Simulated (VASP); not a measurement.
# YCu5 (P6/mmm) in VASP: notebook

Runs on YCu5. Level: r2SCAN. Tasks: single point.

Program: VASP 6.6.1. These are calculated values, not measurements. Logs are shortened: lines on timing, memory, paths and dates and some standing lists are left out, and cuts for length are marked.

## 1. The cell of the first run

Symmetry: P6/mmm, No. 191, hexagonal system. The conventional cell has a = 4.999 Å, b = 4.999 Å, c = 4.040 Å, α = 90.00°, β = 90.00°, γ = 120.00°. Y (site symmetry 6/mmm) has 18 Cu at 2.89 to 3.21 Å within 3.8 Å. Cu (site symmetry mmm) has 8 Cu at 2.48 to 2.50 Å and 4 Y at 3.21 Å within 3.3 Å. Within 3.3 Å of Cu (site symmetry -6m2) lie 9 Cu at 2.48 to 2.89 Å and 3 Y at 2.89 Å.

## 2. Single point, r2SCAN

POSCAR reads:

```
YCu5
1.0
    4.9985619640      0.0000000000      0.0000000000
   -2.4992809820      4.3288816432      0.0000000000
    0.0000000000      0.0000000000      4.0399968833
Y Cu
1 5
Direct
    0.0000000000      0.0000000000      0.0000000000
    0.5000000000      0.0000000000      0.5000000000
    0.5000000000      0.5000000000      0.5000000000
    0.0000000000      0.5000000000      0.5000000000
    0.3333333333      0.6666666667      0.0000000000
    0.6666666667      0.3333333333      0.0000000000
```

INCAR.step1 reads:

```
PREC = Accurate
ENCUT = 520
ISMEAR = -1
SIGMA = 0.1
LREAL = False
LASPH = True
NELM = 60
NBANDS = 42
GGA = PE
ALGO = Normal
EDIFF = 1E-4
LWAVE = True
LCHARG = False
```

INCAR.step2 reads:

```
PREC = Accurate
ENCUT = 520
EDIFF = 1E-7
ISMEAR = -1
SIGMA = 0.1
LREAL = False
LASPH = True
NELM = 60
ALGO = Normal
ISIF = 2
LWAVE = False
LCHARG = False
METAGGA = R2SCAN
LMIXTAU = True
NBANDS = 42
ISTART = 1
```

KPOINTS reads:

```
regular mesh
0
Gamma
  7 7 8
```

Potentials or basis: VASP PAW PBE potentials, release 64 (Y_sv, Cu).

Run with:

```
$ cat potpaw_PBE.64/Y_sv/POTCAR potpaw_PBE.64/Cu/POTCAR > POTCAR
$ cp INCAR.step1 INCAR
$ mpirun -np 1 vasp_std > vasp.out
$ cp INCAR.step2 INCAR
$ mpirun -np 1 vasp_std > vasp.out
```

OUTCAR:

```text
PREC = Accurate
   ENCUT = 520
   EDIFF = 1E-7
   ISMEAR = -1
   LREAL = False
   LASPH = True
   NELM = 60
   ISIF = 2
   METAGGA = R2SCAN
   ISTART = 1

 ion  position               nearest neighbor table
   1  0.000  0.000  0.000-   5 2.89   6 2.89   5 2.89   6 2.89   6 2.89   5 2.89   3 3.21   4 3.21
                             4 3.21   3 3.21   4 3.21   4 3.21   3 3.21   3 3.21   2 3.21   2 3.21
   2  0.500  0.000  0.500-   5 2.48   6 2.48   5 2.48   6 2.48   3 2.50   4 2.50   3 2.50   4 2.50
                             1 3.21   1 3.21   1 3.21   1 3.21
   3  0.500  0.500  0.500-   5 2.48   6 2.48   5 2.48   6 2.48   2 2.50   2 2.50   4 2.50   4 2.50
                             1 3.21   1 3.21   1 3.21   1 3.21
   4  0.000  0.500  0.500-   5 2.48   6 2.48   5 2.48   6 2.48   2 2.50   2 2.50   3 2.50   3 2.50
                             1 3.21   1 3.21   1 3.21   1 3.21
   5  0.333  0.667  0.000-   2 2.48   2 2.48   4 2.48   4 2.48   3 2.48   3 2.48   1 2.89   1 2.89
                             1 2.89
   6  0.667  0.333  0.000-   2 2.48   2 2.48   4 2.48   4 2.48   3 2.48   3 2.48   1 2.89   1 2.89
                             1 2.89

  LATTYP: Found a hexagonal cell.
 ALAT       =     4.9985619640
 C/A-ratio  =     0.8082318300

  Lattice vectors:

 A1 = (   4.9985619640,   0.0000000000,   0.0000000000)
 A2 = (  -2.4992809820,   4.3288816432,   0.0000000000)
 A3 = (   0.0000000000,   0.0000000000,   4.0399968833)

Analysis of symmetry for initial positions (statically):
=====================================================================
 Subroutine PRICEL returns:
 Original cell was already a primitive cell.

 Routine SETGRP: Setting up the symmetry group for a
 hexagonal supercell.

 Subroutine GETGRP returns: Found 24 space group operations
 (whereof 24 operations were pure point group operations)
 out of a pool of 24 trial point group operations.

The static configuration has the point symmetry D_6h.

Analysis of symmetry for dynamics (positions and initial velocities):
=====================================================================
 Subroutine PRICEL returns:
 Original cell was already a primitive cell.

 Routine SETGRP: Setting up the symmetry group for a
 hexagonal supercell.

 Subroutine GETGRP returns: Found 24 space group operations
 (whereof 24 operations were pure point group operations)
 out of a pool of 24 trial point group operations.

The dynamic configuration has the point symmetry D_6h.

 Subroutine INISYM returns: Found 24 space group operations
 (whereof 24 operations are pure point group operations),
 and found     1 'primitive' translations

----------------------------------------------------------------------------------------

                                     Primitive cell

  volume of cell :      87.4182

  direct lattice vectors                    reciprocal lattice vectors
     4.998561964  0.000000000  0.000000000     0.200057538  0.115503273  0.000000000
    -2.499280982  4.328881643  0.000000000     0.000000000  0.231006547  0.000000000
     0.000000000  0.000000000  4.039996883     0.000000000  0.000000000  0.247524943

  length of vectors
     4.998561964  4.998561964  4.039996883     0.231006547  0.231006547  0.247524943

  position of ions in fractional coordinates (direct lattice)
     0.000000000  0.000000000  0.000000000
     0.500000000  0.000000000  0.500000000
     0.500000000  0.500000000  0.500000000
     0.000000000  0.500000000  0.500000000
     0.333333333  0.666666667  0.000000000
     0.666666667  0.333333333  0.000000000

  ion indices of the primitive-cell ions
   primitive index   ion index
                 1           1
                 2           2
                 3           3
                 4           4
                 5           5
                 6           6

----------------------------------------------------------------------------------------

 KPOINTS: regular mesh

Automatic generation of k-mesh.
 Grid dimensions read from file:
 generate k-points for:    7    7    8

 Generating k-lattice:

  Cartesian coordinates                     Fractional coordinates (reciprocal lattice)
     0.028579648  0.016500468  0.000000000     0.142857143  0.000000000  0.000000000
     0.000000000  0.033000935  0.000000000     0.000000000  0.142857143  0.000000000
     0.000000000  0.000000000  0.030940618     0.000000000  0.000000000  0.125000000

  Length of vectors
     0.033000935  0.033000935  0.030940618

  Shift w.r.t. Gamma in fractional coordinates (k-lattice)
     0.000000000  0.000000000  0.000000000

 Subroutine IBZKPT returns following result:
 ===========================================

 Found     40 irreducible k-points:

 Following reciprocal coordinates:
            Coordinates               Weight
  0.000000  0.000000  0.000000      1.000000
  0.142857  0.000000  0.000000      6.000000
  0.285714  0.000000  0.000000      6.000000
  0.428571 -0.000000  0.000000      6.000000
  0.142857  0.142857  0.000000      6.000000
  0.285714  0.142857  0.000000     12.000000
[... 16 lines left out ...]
  0.428571  0.142857  0.250000     12.000000
  0.285714  0.285714  0.250000     12.000000
 [... further k-points ...]
   k-points           NKPTS =     40   k-points in BZ     NKDIM =     40   number of bands    NBANDS=     42
   number of dos      NEDOS =    301   number of ions     NIONS =      6
   total plane-waves  NPLWV =  48000
   dimension x,y,z NGX =    40 NGY =   40 NGZ =   30
   dimension x,y,z NGXF=    80 NGYF=   80 NGZF=   60
   ions per type =               1   5
   NGX,Y,Z   is equivalent  to a cutoff of  13.30, 13.30, 12.35 a.u.
   NGXF,Y,Z  is equivalent  to a cutoff of  26.61, 26.61, 24.69 a.u.
 SYSTEM =  unknown system
   PREC   = accura    normal or accurate (medium, high low for compatibility)
   ISTART =      1    job   : 0-new  1-cont  2-samecut
   ICHARG =      0    charge: 1-file 2-atom 10-const
   ISPIN  =      1    spin polarized calculation?
   LNONCOLLINEAR =      F non collinear calculations
   LSORBIT =      F    spin-orbit coupling
   LASPH  =      T    aspherical Exc in radial PAW
   ENCUT  =  520.0 eV  38.22 Ry    6.18 a.u.   9.29  9.29  7.51*2*pi/ulx,y,z
   NELM   =     60;   NELMIN=  2; NELMDL=  0     # of ELM steps
   EDIFF  = 0.1E-06   stopping-criterion for ELM
   LREAL  =      F    real-space projection
   EDIFFG = 0.1E-05   stopping-criterion for IOM
   NSW    =      0    number of steps for IOM
   IBRION =     -1    ionic relax: 0-MD 1-quasi-New 2-CG
   NFREE  =      0    steps in history (QN), initial steepest desc. (CG)
   ISIF   =      2    stress and relaxation
   ISYM   =      2    0-nonsym 1-usesym 2-fastsym
   POTIM  = 0.5000    time-step for ionic-motion
   TEBEG  =    0.0;   TEEND  =   0.0 temperature during run
   PSTRESS=    0.0 pullay stress
   NELECT =      66.0000    total number of electrons
   NUPDOWN=      -1.0000    fix difference up-down
   EMIN   =  10.00;   EMAX   =-10.00  energy-range for DOS
   EFERMI =   0.00;   METHOD = LEGACY
   ISMEAR =    -1;   SIGMA  =   0.10  broadening in eV -4-tet -1-fermi 0-gaus
   EFERMI_NEDOS =   21; number of points for ismear=-14 and -15
   IALGO  =     38    algorithm
   IMIX   =      4    mixing-type and parameters
     AMIX     =   0.40;   BMIX     =  1.00
     AMIX_MAG =   1.60;   BMIX_MAG =  1.00
  volume/ion in A,a.u.               =      14.57        98.32
  Fermi-wavevector in a.u.,A,eV,Ry     =   1.490695  2.817006 30.234490  2.222172
  Thomas-Fermi vector in A             =   2.603445
   LORBIT       =      0    0 simple, 1 ext, 2 COOP (PROOUT), +10 PAW based schemes
   METAGGA = R2SCAN    functional components
   LHFCALC =     F    Hartree Fock is set to
   AEXX    =    0.0000 exact exchange contribution
   IVDW    =     0    specifies the selected vdW correction
   LEPSILON=     F    determine dielectric tensor
   LRPA    =     F    only Hartree local field effects (RPA)
 non-spin polarized calculation
  energy-cutoff  :      520.00
  volume of cell :       87.42
 maximum number of plane-waves:      2377
 NGX is ok and might be reduce to    40
   NGX = 19   NGY = 19   NGZ = 15

 number of electron      66.0000030 magnetization

 Free energy of the ion-electron system (eV)
  ---------------------------------------------------
  ext. energy  EPLUGINS =         0.00000000
  ---------------------------------------------------
  free energy    TOTEN  =       -75.63612641 eV

  energy without entropy =      -75.53966603  energy(sigma->0) =      -75.58789622

 E-fermi :   6.3967     XC(G=0): -12.7568

 val. band max:        6.3775434026   @ k =   0.2857   0.0000   0.3750
 cond. band min:       6.4057529954   @ k =   0.0000   0.0000   0.0000
 fundamental gap:      0.0282095927
 Fermi energy:         6.3967293907

 k-point     1 :       0.0000    0.0000    0.0000
  band No.  band energies     occupation
      1     -37.9244      2.00000
      2     -17.2625      2.00000
      3     -17.2625      2.00000
      4     -17.2604      2.00000
      5      -2.5031      2.00000
      6       1.1756      2.00000
[... 34 lines left out ...]
     41      13.3530      0.00000
     42      13.3530      0.00000

 k-point     2 :       0.1429    0.0000    0.0000
  band No.  band energies     occupation
      1     -37.9242      2.00000
      2     -17.2673      2.00000
      3     -17.2633      2.00000
      4     -17.2604      2.00000
      5      -2.3151      2.00000
      6       1.2529      2.00000
[... 34 lines left out ...]
     41      13.4610      0.00000
     42      13.6118      0.00000

 k-point     3 :       0.2857    0.0000    0.0000
  band No.  band energies     occupation
      1     -37.9239      2.00000
      2     -17.2778      2.00000
      3     -17.2649      2.00000
      4     -17.2603      2.00000
      5      -1.7827      2.00000
      6       0.9877      2.00000
[... 897 lines left out ...]
      4     -17.2637      2.00000
      5      -0.2480      2.00000
      6       0.3818      2.00000
[... 34 lines left out ...]
     41      13.5542      0.00000
     42      14.6927      0.00000

 k-point    24 :       0.2857    0.2857    0.2500
  band No.  band energies     occupation
      1     -37.9212      2.00000
      2     -17.3098      2.00000
      3     -17.2747      2.00000
      4     -17.2682      2.00000
      5      -0.1791      2.00000
      6       0.4069      2.00000
[... 34 lines left out ...]
     41      13.7438      0.00000
     42      13.7739      0.00000

 [... further k-points ...]

------------------------ aborting loop because EDIFF is reached ----------------------------------------

  FORCE on cell =-STRESS in cart. coord.  units (eV):
  Direction    XX          YY          ZZ          XY          YZ          ZX
  --------------------------------------------------------------------------------------
  -------------------------------------------------------------------------------------
  Total        0.1555593      0.1555593      0.1141591      0.0000000      0.0000000      0.0000000
  in kB        2.8510486      2.8510486      2.0922771      0.0000000      0.0000000      0.0000000
  external PRESSURE =       2.5981247 kB  Pullay stress =       0.0000000 kB

 VOLUME and BASIS-vectors are now :
 -----------------------------------------------------------------------------
  energy-cutoff  :      520.00
  volume of cell :       87.42
      direct lattice vectors                 reciprocal lattice vectors
     4.998561964  0.000000000  0.000000000     0.200057538  0.115503273  0.000000000
    -2.499280982  4.328881643  0.000000000     0.000000000  0.231006547  0.000000000
     0.000000000  0.000000000  4.039996883     0.000000000  0.000000000  0.247524943

 POSITION                                       TOTAL-FORCE (eV/Angst)
 -----------------------------------------------------------------------------------
      0.00000      0.00000      0.00000         0.000000      0.000000      0.000000
      2.49928      0.00000      2.02000         0.000000      0.000000      0.000000
      1.24964      2.16444      2.02000        -0.000000      0.000000      0.000000
     -1.24964      2.16444      2.02000         0.000000      0.000000      0.000000
     -0.00000      2.88592      0.00000         0.000000      0.000000      0.000000
      2.49928      1.44296      0.00000        -0.000000      0.000000     -0.000000
 -----------------------------------------------------------------------------------
    total drift:                               -0.000000     -0.000000     -0.000000

  FREE ENERGIE OF THE ION-ELECTRON SYSTEM (eV)
  ---------------------------------------------------
  free  energy   TOTEN  =       -75.6361264128 eV

  energy  without entropy=      -75.5396660313  energy(sigma->0) =      -75.58789622
```

It took 21 min on 1 thread of Oxide Virtual Turin-like, shared host; peak memory 0.27 GiB.

Results:

| Item | Value |
| --- | --- |
| Free energy | -75.6361 eV |
| Pressure | 0.3 GPa |
| Band gap on the k mesh | zero (band 33 reaches 7.26 eV, above the bottom of band 34 at 5.88 eV) |

Levels at points of the mesh, in eV from the Fermi level:
| k point | band 31 | band 32 | band 33 | band 34 | band 35 | band 36 |
| --- | --- | --- | --- | --- | --- | --- |
| (0.00, 0.00, 0.00) | -0.42 | 0.01 | 0.01 | 0.38 | 0.99 | 1.43 |
| (0.00, 0.00, 0.50) | -1.75 | -0.75 | -0.75 | -0.15 | 0.14 | 0.14 |

Caveat: the PAW data sets were made with another functional, which shifts forces and pressure a little.

(Continued in part 2 of 2.)
